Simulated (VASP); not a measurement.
# CdPt (P4/mmm) in VASP: single point with BLYP

Aim: the single point of CdPt with BLYP.

Program: VASP 6.6.1. These are calculated values, not measurements. Logs are shortened: lines on timing, memory, paths and dates and some standing lists are left out, and cuts for length are marked.

## 1. Starting point

Symmetry: P4/mmm, No. 123, tetragonal system. Conventional cell: a = 2.985 Å, b = 2.985 Å, c = 3.846 Å, α = 90.00°, β = 90.00°, γ = 90.00°. Cd (site symmetry 4/mmm) is surrounded by 8 Pt at 2.86 Å and 4 Cd at 2.99 Å. Around Pt (site symmetry 4/mmm) lie 8 Cd at 2.86 Å and 4 Pt at 2.99 Å.

The cell comes from a database or a generator and needn't be the stable form of this composition.

## 2. Single point, BLYP

Input file INCAR:

```
SYSTEM = CdPt
PREC     = Accurate       ! precision mode
ENCUT    = 520            ! plane-wave cutoff, eV
EDIFF    = 1E-7           ! SCF threshold, eV
ISMEAR   = -1             ! smearing method
SIGMA    = 0.1            ! smearing width, eV
LREAL    = .False.        ! projectors in reciprocal space
LASPH    = .True.         ! aspherical terms in the spheres
NELM     = 100            ! most SCF steps
ALGO     = Normal         ! electronic algorithm
ISIF     = 2              ! what is computed and relaxed
LWAVE    = .False.        ! write WAVECAR
LCHARG   = .False.        ! write CHGCAR
GGA      = B5             ! functional
ALDAX    = 1.0          
AGGAX    = 1.0          
AGGAC    = 1.0          
ALDAC    = 0.0          
NBANDS   = 18             ! bands
```

Input file KPOINTS:

```
Automatic mesh
0
Gamma
  7 7 6
  0 0 0
```

Input file POSCAR:

```
CdPt
1.0
    2.9854560000      0.0000000000      0.0000000000
    0.0000000000      2.9854560000      0.0000000000
    0.0000000000      0.0000000000      3.8460530000
Cd Pt
1 1
Direct
    0.0000000000      0.0000000000      0.0000000000
    0.5000000000      0.5000000000      0.5000000000
```

Potentials or basis: VASP PAW PBE potentials, release 64 (Cd, Pt).

The run is started by

```console
cat potpaw_PBE.64/Cd/POTCAR potpaw_PBE.64/Pt/POTCAR > POTCAR
mpirun -np 1 vasp_std > vasp.out
```

OUTCAR:

```text
SYSTEM = CdPt
   PREC = Accurate
   ENCUT = 520
   EDIFF = 1E-7
   ISMEAR = -1
   LREAL = .False.
   LASPH = .True.
   NELM = 100
   ISIF = 2
   GGA = B5

 ion  position               nearest neighbor table
   1  0.000  0.000  0.000-   2 2.86   2 2.86   2 2.86   2 2.86   2 2.86   2 2.86   2 2.86   2 2.86

   2  0.500  0.500  0.500-   1 2.86   1 2.86   1 2.86   1 2.86   1 2.86   1 2.86   1 2.86   1 2.86

  LATTYP: Found a simple tetragonal cell.
 ALAT       =     2.9854560000
 C/A-ratio  =     1.2882631665

  Lattice vectors:

 A1 = (   2.9854560000,   0.0000000000,   0.0000000000)
 A2 = (   0.0000000000,   2.9854560000,   0.0000000000)
 A3 = (   0.0000000000,   0.0000000000,   3.8460530000)

Analysis of symmetry for initial positions (statically):
=====================================================================
 Subroutine PRICEL returns:
 Original cell was already a primitive cell.

 Routine SETGRP: Setting up the symmetry group for a
 simple tetragonal supercell.

 Subroutine GETGRP returns: Found 16 space group operations
 (whereof 16 operations were pure point group operations)
 out of a pool of 16 trial point group operations.

The static configuration has the point symmetry D_4h.

Analysis of symmetry for dynamics (positions and initial velocities):
=====================================================================
 Subroutine PRICEL returns:
 Original cell was already a primitive cell.

 Routine SETGRP: Setting up the symmetry group for a
 simple tetragonal supercell.

 Subroutine GETGRP returns: Found 16 space group operations
 (whereof 16 operations were pure point group operations)
 out of a pool of 16 trial point group operations.

The dynamic configuration has the point symmetry D_4h.

 Subroutine INISYM returns: Found 16 space group operations
 (whereof 16 operations are pure point group operations),
 and found     1 'primitive' translations

----------------------------------------------------------------------------------------

                                     Primitive cell

  volume of cell :      34.2797

  direct lattice vectors                    reciprocal lattice vectors
     2.985456000  0.000000000  0.000000000     0.334957206  0.000000000  0.000000000
     0.000000000  2.985456000  0.000000000     0.000000000  0.334957206  0.000000000
     0.000000000  0.000000000  3.846053000     0.000000000  0.000000000  0.260006817

  length of vectors
     2.985456000  2.985456000  3.846053000     0.334957206  0.334957206  0.260006817

  position of ions in fractional coordinates (direct lattice)
     0.000000000  0.000000000  0.000000000
     0.500000000  0.500000000  0.500000000

  ion indices of the primitive-cell ions
   primitive index   ion index
                 1           1
                 2           2

----------------------------------------------------------------------------------------

 KPOINTS: Automatic mesh

Automatic generation of k-mesh.
 Grid dimensions read from file:
 generate k-points for:    7    7    6

 Generating k-lattice:

  Cartesian coordinates                     Fractional coordinates (reciprocal lattice)
     0.047851029  0.000000000  0.000000000     0.142857143  0.000000000  0.000000000
     0.000000000  0.047851029  0.000000000     0.000000000  0.142857143  0.000000000
     0.000000000  0.000000000  0.043334470     0.000000000  0.000000000  0.166666667

  Length of vectors
     0.047851029  0.047851029  0.043334470

  Shift w.r.t. Gamma in fractional coordinates (k-lattice)
     0.000000000  0.000000000  0.000000000

 Subroutine IBZKPT returns following result:
 ===========================================

 Found     40 irreducible k-points:

 Following reciprocal coordinates:
            Coordinates               Weight
  0.000000  0.000000  0.000000      1.000000
  0.142857  0.000000  0.000000      4.000000
  0.285714  0.000000  0.000000      4.000000
  0.428571  0.000000  0.000000      4.000000
  0.142857  0.142857  0.000000      4.000000
  0.285714  0.142857  0.000000      8.000000
[... 16 lines left out ...]
  0.285714  0.000000  0.333333      8.000000
  0.428571  0.000000  0.333333      8.000000
 [... further k-points ...]
   k-points           NKPTS =     40   k-points in BZ     NKDIM =     40   number of bands    NBANDS=     18
   number of dos      NEDOS =    301   number of ions     NIONS =      2
   total plane-waves  NPLWV =  17280
   dimension x,y,z NGX =    24 NGY =   24 NGZ =   30
   dimension x,y,z NGXF=    48 NGYF=   48 NGZF=   60
   ions per type =               1   1
   NGX,Y,Z   is equivalent  to a cutoff of  13.36, 13.36, 12.97 a.u.
   NGXF,Y,Z  is equivalent  to a cutoff of  26.73, 26.73, 25.94 a.u.
 SYSTEM =  CdPt
   PREC   = accura    normal or accurate (medium, high low for compatibility)
   ISTART =      0    job   : 0-new  1-cont  2-samecut
   ICHARG =      2    charge: 1-file 2-atom 10-const
   ISPIN  =      1    spin polarized calculation?
   LNONCOLLINEAR =      F non collinear calculations
   LSORBIT =      F    spin-orbit coupling
   LASPH  =      T    aspherical Exc in radial PAW
   ENCUT  =  520.0 eV  38.22 Ry    6.18 a.u.   5.55  5.55  7.15*2*pi/ulx,y,z
   NELM   =    100;   NELMIN=  2; NELMDL= -5     # of ELM steps
   EDIFF  = 0.1E-06   stopping-criterion for ELM
   LREAL  =      F    real-space projection
   EDIFFG = 0.1E-05   stopping-criterion for IOM
   NSW    =      0    number of steps for IOM
   IBRION =     -1    ionic relax: 0-MD 1-quasi-New 2-CG
   NFREE  =      0    steps in history (QN), initial steepest desc. (CG)
   ISIF   =      2    stress and relaxation
   ISYM   =      2    0-nonsym 1-usesym 2-fastsym
   POTIM  = 0.5000    time-step for ionic-motion
   TEBEG  =    0.0;   TEEND  =   0.0 temperature during run
   PSTRESS=    0.0 pullay stress
   NELECT =      22.0000    total number of electrons
   NUPDOWN=      -1.0000    fix difference up-down
   EMIN   =  10.00;   EMAX   =-10.00  energy-range for DOS
   EFERMI =   0.00;   METHOD = LEGACY
   ISMEAR =    -1;   SIGMA  =   0.10  broadening in eV -4-tet -1-fermi 0-gaus
   EFERMI_NEDOS =   21; number of points for ismear=-14 and -15
   IALGO  =     38    algorithm
   IMIX   =      4    mixing-type and parameters
     AMIX     =   0.40;   BMIX     =  1.00
     AMIX_MAG =   1.60;   BMIX_MAG =  1.00
  volume/ion in A,a.u.               =      17.14       115.67
  Fermi-wavevector in a.u.,A,eV,Ry     =   1.412115  2.668511 27.130968  1.994070
  Thomas-Fermi vector in A             =   2.533897
   LORBIT       =      0    0 simple, 1 ext, 2 COOP (PROOUT), +10 PAW based schemes
   GGA     = B5    functional components
   LHFCALC =     F    Hartree Fock is set to
   AEXX    =    0.0000 exact exchange contribution
   IVDW    =     0    specifies the selected vdW correction
   LEPSILON=     F    determine dielectric tensor
   LRPA    =     F    only Hartree local field effects (RPA)
 non-spin polarized calculation
  energy-cutoff  :      520.00
  volume of cell :       34.28
 maximum number of plane-waves:       942
 NGX is ok and might be reduce to    24
   NGX = 11   NGY = 11   NGZ = 15

 number of electron      22.0000004 magnetization

 Free energy of the ion-electron system (eV)
  ---------------------------------------------------
  ext. energy  EPLUGINS =         0.00000000
  ---------------------------------------------------
  free energy    TOTEN  =        -5.59699269 eV

  energy without entropy =       -5.58047178  energy(sigma->0) =       -5.58873223

 E-fermi :   7.1280     XC(G=0): -11.8660

 val. band max:        7.0791010362   @ k =   0.4286   0.1429   0.5000
 cond. band min:       7.1928228956   @ k =   0.4286   0.1429   0.5000
 fundamental gap:      0.1137218594
 Fermi energy:         7.1280091876

 k-point     1 :       0.0000    0.0000    0.0000
  band No.  band energies     occupation
      1      -2.4994      2.00000
      2      -2.3555      2.00000
      3      -2.1481      2.00000
      4      -1.4025      2.00000
      5      -1.4025      2.00000
      6      -1.1130      2.00000
[... 10 lines left out ...]
     17      22.6444      0.00000
     18      23.0988      0.00000

 k-point     2 :       0.1429    0.0000    0.0000
  band No.  band energies     occupation
      1      -2.3987      2.00000
      2      -2.1096      2.00000
      3      -1.8262      2.00000
      4      -1.4936      2.00000
      5      -1.3679      2.00000
      6      -1.1903      2.00000
[... 10 lines left out ...]
     17      22.8771      0.00000
     18      24.5634      0.00000

 k-point     3 :       0.2857    0.0000    0.0000
  band No.  band energies     occupation
      1      -2.2364      2.00000
      2      -1.7310      2.00000
      3      -1.6913      2.00000
      4      -1.3593      2.00000
      5      -1.2884      2.00000
      6      -0.6103      2.00000
[... 10 lines left out ...]
     17      21.5983      0.00000
     18      23.5114      0.00000

 k-point     4 :       0.4286    0.0000    0.0000
  band No.  band energies     occupation
      1      -2.1203      2.00000
      2      -1.8434      2.00000
      3      -1.4905      2.00000
      4      -1.4300      2.00000
      5      -1.2230      2.00000
      6       1.0287      2.00000
[... 375 lines left out ...]
      4      -1.3485      2.00000
      5      -1.1852      2.00000
      6      -0.2741      2.00000
[... 10 lines left out ...]
     17      21.8008      0.00000
     18      23.7259      0.00000

 k-point    23 :       0.2857    0.0000    0.3333
  band No.  band energies     occupation
      1      -2.2271      2.00000
      2      -2.0337      2.00000
      3      -1.4993      2.00000
      4      -1.4337      2.00000
      5      -1.3274      2.00000
      6       0.8181      2.00000
[... 10 lines left out ...]
     17      22.0319      0.00000
     18      23.0361      0.00000

 k-point    24 :       0.4286    0.0000    0.3333
  band No.  band energies     occupation
      1      -2.2756      2.00000
      2      -2.1700      2.00000
      3      -1.5829      2.00000
      4      -1.3529      2.00000
      5      -1.2407      2.00000
      6       2.0222      2.00000
[... 10 lines left out ...]
     17      21.9231      0.00000
     18      22.8632      0.00000

 [... further k-points ...]

------------------------ aborting loop because EDIFF is reached ----------------------------------------

  FORCE on cell =-STRESS in cart. coord.  units (eV):
  Direction    XX          YY          ZZ          XY          YZ          ZX
  --------------------------------------------------------------------------------------
  -------------------------------------------------------------------------------------
  Total        3.0318632      3.0318632      2.9470480      0.0000000      0.0000000      0.0000000
  in kB      141.7044771    141.7044771    137.7403505      0.0000000      0.0000000      0.0000000
  external PRESSURE =     140.3831016 kB  Pullay stress =       0.0000000 kB

 VOLUME and BASIS-vectors are now :
 -----------------------------------------------------------------------------
  energy-cutoff  :      520.00
  volume of cell :       34.28
      direct lattice vectors                 reciprocal lattice vectors
     2.985456000  0.000000000  0.000000000     0.334957206  0.000000000  0.000000000
     0.000000000  2.985456000  0.000000000     0.000000000  0.334957206  0.000000000
     0.000000000  0.000000000  3.846053000     0.000000000  0.000000000  0.260006817

 POSITION                                       TOTAL-FORCE (eV/Angst)
 -----------------------------------------------------------------------------------
      0.00000      0.00000      0.00000         0.000000      0.000000      0.000000
      1.49273      1.49273      1.92303         0.000000      0.000000      0.000000
 -----------------------------------------------------------------------------------
    total drift:                                0.000000      0.000000     -0.000000

  FREE ENERGIE OF THE ION-ELECTRON SYSTEM (eV)
  ---------------------------------------------------
  free  energy   TOTEN  =        -5.5969926887 eV

  energy  without entropy=       -5.5804717755  energy(sigma->0) =       -5.58873223
```

Wall time 18 s (1 thread of Intel Xeon Platinum 8488C (Sapphire Rapids), shared host); peak memory 0.16 GiB.

What came out:

```
Free energy            : -5.5970 eV
Pressure               : 14.0 GPa
Band gap on the k mesh : none (metal or under the smearing width)
```

Caveat: the PAW data sets were made with another functional, which shifts forces and pressure a little.
